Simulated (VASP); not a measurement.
# RbSbO3 (Pm-3m) in VASP: further runs, part 2 of 2

VASP 6.6.1. Earlier steps stand in the parts before.

## (4) Relaxation of cell and atoms, r2SCAN

This run uses another cell than the first one, of 13.69 Å³/atom, 1.036 times its volume.

File POSCAR:

```
RbSbO3
1.0
    4.0905400000      0.0000000000      0.0000000000
    0.0000000000      4.0905400000      0.0000000000
    0.0000000000      0.0000000000      4.0905400000
Rb Sb O
1 1 3
Direct
    0.0000000000      0.0000000000      0.0000000000
    0.5000000000      0.5000000000      0.5000000000
    0.5000000000      0.5000000000      0.0000000000
    0.5000000000      0.0000000000      0.5000000000
    0.0000000000      0.5000000000      0.5000000000
```

File INCAR.step1:

```
ALGO     = Normal         # electronic algorithm
EDIFF    = 1E-4           # SCF threshold, eV
ENCUT    = 600            # plane-wave cutoff, eV
GGA      = PE             # functional
ISMEAR   = -1             # smearing method
LASPH    = True           # aspherical terms in the spheres
LCHARG   = False          # write CHGCAR
LREAL    = False          # projectors in reciprocal space
LWAVE    = True           # write WAVECAR
NELM     = 60             # most SCF steps
PREC     = Accurate       # precision mode
SIGMA    = 0.1            # smearing width, eV
```

File INCAR.step2:

```
ALGO     = Normal         # electronic algorithm
EDIFF    = 1E-6           # SCF threshold, eV
EDIFFG   = -0.01          # ionic threshold
ENCUT    = 600            # plane-wave cutoff, eV
IBRION   = 2              # ionic algorithm
ISIF     = 3              # what is computed and relaxed
ISMEAR   = -1             # smearing method
ISTART   = 1            
LASPH    = True           # aspherical terms in the spheres
LCHARG   = False          # write CHGCAR
LMIXTAU  = True         
LREAL    = False          # projectors in reciprocal space
LWAVE    = False          # write WAVECAR
METAGGA  = R2SCAN         # meta-GGA
NELM     = 60             # most SCF steps
NSW      = 80             # ionic steps
PREC     = Accurate       # precision mode
SIGMA    = 0.1            # smearing width, eV
```

File KPOINTS:

```
k-points
0
Gamma
  4 4 4
```

Potentials or basis: VASP PAW PBE potentials, release 64 (Rb_sv, Sb, O).

On the command line:

```console
> cat potpaw_PBE.64/Rb_sv/POTCAR potpaw_PBE.64/Sb/POTCAR potpaw_PBE.64/O/POTCAR > POTCAR
> cp INCAR.step1 INCAR
> mpirun -np 1 vasp_std > vasp.out
> cp INCAR.step2 INCAR
> mpirun -np 1 vasp_std > vasp.out
```

OUTCAR:

```text
EDIFF = 1E-6
   EDIFFG = -0.01
   ENCUT = 600
   IBRION = 2
   ISIF = 3
   ISMEAR = -1
   ISTART = 1
   LASPH = True
   LREAL = False
   METAGGA = R2SCAN
   NELM = 60
   NSW = 80
   PREC = Accurate

 ion  position               nearest neighbor table
   1  0.000  0.000  0.000-   3 2.89   4 2.89   5 2.89   4 2.89   5 2.89   3 2.89   5 2.89   5 2.89
                             3 2.89   4 2.89   4 2.89   3 2.89   2 3.54   2 3.54   2 3.54   2 3.54
   2  0.500  0.500  0.500-   3 2.05   4 2.05   5 2.05   3 2.05   4 2.05   5 2.05   1 3.54   1 3.54
                             1 3.54   1 3.54   1 3.54   1 3.54   1 3.54   1 3.54
   3  0.500  0.500  0.000-   2 2.05   2 2.05   1 2.89   1 2.89   1 2.89   1 2.89
   4  0.500  0.000  0.500-   2 2.05   2 2.05   1 2.89   1 2.89   1 2.89   1 2.89
   5  0.000  0.500  0.500-   2 2.05   2 2.05   1 2.89   1 2.89   1 2.89   1 2.89

  LATTYP: Found a simple cubic cell.
 ALAT       =     4.0905400000

  Lattice vectors:

 A1 = (   4.0905400000,   0.0000000000,   0.0000000000)
 A2 = (   0.0000000000,   4.0905400000,   0.0000000000)
 A3 = (   0.0000000000,   0.0000000000,   4.0905400000)

Analysis of symmetry for initial positions (statically):
=====================================================================
 Subroutine PRICEL returns:
 Original cell was already a primitive cell.

 Routine SETGRP: Setting up the symmetry group for a
 simple cubic supercell.

 Subroutine GETGRP returns: Found 48 space group operations
 (whereof 48 operations were pure point group operations)
 out of a pool of 48 trial point group operations.

The static configuration has the point symmetry O_h .

Analysis of symmetry for dynamics (positions and initial velocities):
=====================================================================
 Subroutine PRICEL returns:
 Original cell was already a primitive cell.

 Routine SETGRP: Setting up the symmetry group for a
 simple cubic supercell.

 Subroutine GETGRP returns: Found 48 space group operations
 (whereof 48 operations were pure point group operations)
 out of a pool of 48 trial point group operations.

The dynamic configuration has the point symmetry O_h .

 Subroutine INISYM returns: Found 48 space group operations
 (whereof 48 operations are pure point group operations),
 and found     1 'primitive' translations

----------------------------------------------------------------------------------------

                                     Primitive cell

  volume of cell :      68.4450

  direct lattice vectors                    reciprocal lattice vectors
     4.090540000  0.000000000  0.000000000     0.244466501  0.000000000  0.000000000
     0.000000000  4.090540000  0.000000000     0.000000000  0.244466501  0.000000000
     0.000000000  0.000000000  4.090540000     0.000000000  0.000000000  0.244466501

  length of vectors
     4.090540000  4.090540000  4.090540000     0.244466501  0.244466501  0.244466501

  position of ions in fractional coordinates (direct lattice)
     0.000000000  0.000000000  0.000000000
     0.500000000  0.500000000  0.500000000
     0.500000000  0.500000000  0.000000000
     0.500000000  0.000000000  0.500000000
     0.000000000  0.500000000  0.500000000

  ion indices of the primitive-cell ions
   primitive index   ion index
                 1           1
                 2           2
                 3           3
                 4           4
                 5           5

----------------------------------------------------------------------------------------

 KPOINTS: k-points

Automatic generation of k-mesh.
 Grid dimensions read from file:
 generate k-points for:    4    4    4

 Generating k-lattice:

  Cartesian coordinates                     Fractional coordinates (reciprocal lattice)
     0.061116625  0.000000000  0.000000000     0.250000000  0.000000000  0.000000000
     0.000000000  0.061116625  0.000000000     0.000000000  0.250000000  0.000000000
     0.000000000  0.000000000  0.061116625     0.000000000  0.000000000  0.250000000

  Length of vectors
     0.061116625  0.061116625  0.061116625

  Shift w.r.t. Gamma in fractional coordinates (k-lattice)
     0.000000000  0.000000000  0.000000000

 Subroutine IBZKPT returns following result:
 ===========================================

 Found     10 irreducible k-points:

 Following reciprocal coordinates:
            Coordinates               Weight
  0.000000  0.000000  0.000000      1.000000
  0.250000  0.000000  0.000000      6.000000
  0.500000  0.000000  0.000000      3.000000
  0.250000  0.250000  0.000000     12.000000
  0.500000  0.250000  0.000000     12.000000
  0.500000  0.500000  0.000000      3.000000
  0.250000  0.250000  0.250000      8.000000
  0.500000  0.250000  0.250000     12.000000
  0.500000  0.500000  0.250000      6.000000
  0.500000  0.500000  0.500000      1.000000
   k-points           NKPTS =     10   k-points in BZ     NKDIM =     10   number of bands    NBANDS=     20
   number of dos      NEDOS =    301   number of ions     NIONS =      5
   total plane-waves  NPLWV =  46656
   dimension x,y,z NGX =    36 NGY =   36 NGZ =   36
   dimension x,y,z NGXF=    72 NGYF=   72 NGZF=   72
   ions per type =               1   1   3
   NGX,Y,Z   is equivalent  to a cutoff of  14.63, 14.63, 14.63 a.u.
   NGXF,Y,Z  is equivalent  to a cutoff of  29.26, 29.26, 29.26 a.u.
 SYSTEM =  unknown system
   PREC   = accura    normal or accurate (medium, high low for compatibility)
   ISTART =      1    job   : 0-new  1-cont  2-samecut
   ICHARG =      0    charge: 1-file 2-atom 10-const
   ISPIN  =      1    spin polarized calculation?
   LNONCOLLINEAR =      F non collinear calculations
   LSORBIT =      F    spin-orbit coupling
   LASPH  =      T    aspherical Exc in radial PAW
   ENCUT  =  600.0 eV  44.10 Ry    6.64 a.u.   8.17  8.17  8.17*2*pi/ulx,y,z
   NELM   =     60;   NELMIN=  2; NELMDL=  0     # of ELM steps
   EDIFF  = 0.1E-05   stopping-criterion for ELM
   LREAL  =      F    real-space projection
   EDIFFG = -.1E-01   stopping-criterion for IOM
   NSW    =     80    number of steps for IOM
   IBRION =      2    ionic relax: 0-MD 1-quasi-New 2-CG
   NFREE  =      1    steps in history (QN), initial steepest desc. (CG)
   ISIF   =      3    stress and relaxation
   ISYM   =      2    0-nonsym 1-usesym 2-fastsym
   POTIM  = 0.5000    time-step for ionic-motion
   TEBEG  =    0.0;   TEEND  =   0.0 temperature during run
   PSTRESS=    0.0 pullay stress
   NELECT =      32.0000    total number of electrons
   NUPDOWN=      -1.0000    fix difference up-down
   EMIN   =  10.00;   EMAX   =-10.00  energy-range for DOS
   EFERMI =   0.00;   METHOD = LEGACY
   ISMEAR =    -1;   SIGMA  =   0.10  broadening in eV -4-tet -1-fermi 0-gaus
   EFERMI_NEDOS =   21; number of points for ismear=-14 and -15
   IALGO  =     38    algorithm
   IMIX   =      4    mixing-type and parameters
     AMIX     =   0.40;   BMIX     =  1.00
     AMIX_MAG =   1.60;   BMIX_MAG =  1.00
  volume/ion in A,a.u.               =      13.69        92.38
  Fermi-wavevector in a.u.,A,eV,Ry     =   1.270606  2.401097 21.965779  1.614439
  Thomas-Fermi vector in A             =   2.403584
   LORBIT       =      0    0 simple, 1 ext, 2 COOP (PROOUT), +10 PAW based schemes
   METAGGA = R2SCAN    functional components
   LHFCALC =     F    Hartree Fock is set to
   AEXX    =    0.0000 exact exchange contribution
   IVDW    =     0    specifies the selected vdW correction
   LEPSILON=     F    determine dielectric tensor
   LRPA    =     F    only Hartree local field effects (RPA)
 conjugate gradient relaxation of ions
 non-spin polarized calculation
  energy-cutoff  :      600.00
  volume of cell :       68.45
 maximum number of plane-waves:      2301
 NGX is ok and might be reduce to    36
   NGX = 17   NGY = 17   NGZ = 17

--------------------------------------- Ionic step        1  -------------------------------------------

 number of electron      31.9999988 magnetization

 Free energy of the ion-electron system (eV)
  ---------------------------------------------------
  ext. energy  EPLUGINS =         0.00000000
  ---------------------------------------------------
  free energy    TOTEN  =       -65.59903071 eV

  energy without entropy =      -65.58710344  energy(sigma->0) =      -65.59306708

------------------------ aborting loop because EDIFF is reached ----------------------------------------

  FORCE on cell =-STRESS in cart. coord.  units (eV):
  Direction    XX          YY          ZZ          XY          YZ          ZX
  --------------------------------------------------------------------------------------
  -------------------------------------------------------------------------------------
  Total       -2.8906416     -2.8906416     -2.8906416      0.0000000      0.0000000      0.0000000
  in kB      -67.6648155    -67.6648155    -67.6648155      0.0000000      0.0000000      0.0000000
  external PRESSURE =     -67.6648155 kB  Pullay stress =       0.0000000 kB
[... 63 lines left out ...]
  energy  without entropy=      -65.6151963307  energy(sigma->0) =      -65.62091669

--------------------------------------- Ionic step        3  -------------------------------------------

 number of electron      31.9999997 magnetization

 Free energy of the ion-electron system (eV)
  ---------------------------------------------------
  ext. energy  EPLUGINS =         0.00000000
  ---------------------------------------------------
  free energy    TOTEN  =       -65.67139797 eV

  energy without entropy =      -65.65983423  energy(sigma->0) =      -65.66561610

 E-fermi :   3.8278     XC(G=0): -11.4730

 val. band max:        3.6026564087   @ k =   0.5000   0.5000   0.5000
 cond. band min:       5.0068889237   @ k =   0.2500   0.0000   0.0000
 fundamental gap:      1.4042325150
 Fermi energy:         3.8277761495

 k-point     1 :       0.0000    0.0000    0.0000
  band No.  band energies     occupation
      1     -20.6498      2.00000
      2     -16.0697      2.00000
      3     -13.4598      2.00000
      4     -13.4598      2.00000
      5      -4.6535      2.00000
      6      -4.6535      2.00000
[... 12 lines left out ...]
     19      12.1926      0.00000
[... 238 lines left out ...]
  FREE ENERGIE OF THE ION-ELECTRON SYSTEM (eV)
  ---------------------------------------------------
  free  energy   TOTEN  =       -65.6713979683 eV

  energy  without entropy=      -65.6598342335  energy(sigma->0) =      -65.66561610

 reached required accuracy - stopping structural energy minimisation
```

Run time: 2.2 min. Hardware: 1 thread of Intel Xeon Platinum 8488C (Sapphire Rapids), shared host; peak memory 0.24 GiB.

Results:

* Free energy: -65.6714 eV
* Relaxed volume: 13.04 Å³/atom
* Relaxed cell: a = 4.025 Å, b = 4.025 Å, c = 4.025 Å, α = 90.00°, β = 90.00°, γ = 90.00°
* Space group after relaxing (to 0.05 Å): Pm-3m (No. 221)
* Energy gained by relaxing: 14.5 meV/atom
* Ionic steps: 3
* Pressure after relaxing: 0.0 GPa
* Band gap on the k mesh: zero (band 16 reaches 3.60 eV, above the bottom of band 17 at 2.89 eV)

The path:
```tsv
step	energy change (eV)	largest force (eV/Å)	pressure (GPa)	volume (Å³)
1	0.0000	0.0000	-6.77	68.45
2	-0.0276	0.0000	6.42	62.88
3	-0.0724	0.0000	-0.02	65.21
```

Final structure:
```xyz
5
Lattice="4.0251 0.0000 0.0000 0.0000 4.0251 0.0000 0.0000 0.0000 4.0251" Properties=species:S:1:pos:R:3 pbc="T T T"
Rb    0.0000    0.0000    0.0000
Sb    2.0126    2.0126    2.0126
O     2.0126    2.0126    0.0000
O     2.0126    0.0000    2.0126
O     0.0000    2.0126    2.0126
```

Caveat: the k points lie up to 0.39 Å⁻¹ apart in the final cell; the PAW data sets were made with another functional, which shifts forces and pressure a little; spin-orbit coupling is left out, which moves the levels of the heavy elements.

## (5) The runs side by side

| task | cell | cutoff (eV) | gap on the mesh (eV) | pressure (GPa) |
| --- | --- | --- | --- | --- |
| single point | a = 4.043 Å, 5 atoms | 520 | none | -1.9 |
| relaxation of cell and atoms | relaxed to -2 GPa from a = 4.091 Å, 5 atoms | 600 | none | -2.0 |
| relaxation of cell and atoms | relaxed from a = 4.091 Å, 5 atoms | 600 | none | 0.0 |

Alike in all rows: level r2SCAN; potentials or basis VASP PAW PBE potentials, release 64 (Rb_sv, Sb, O); no spin polarisation; k mesh 4 × 4 × 4; smearing fermi-dirac 0.1 eV.

Caveats: all runs use coarse meshes; the PAW data sets were made with another functional, which shifts forces and pressure a little; spin-orbit coupling is left out, which moves the levels of the heavy elements; the cell is relaxed towards a set pressure, so the enthalpy falls and the energy may rise (some runs).

Absolute energies hang on the potentials; compare differences alone.
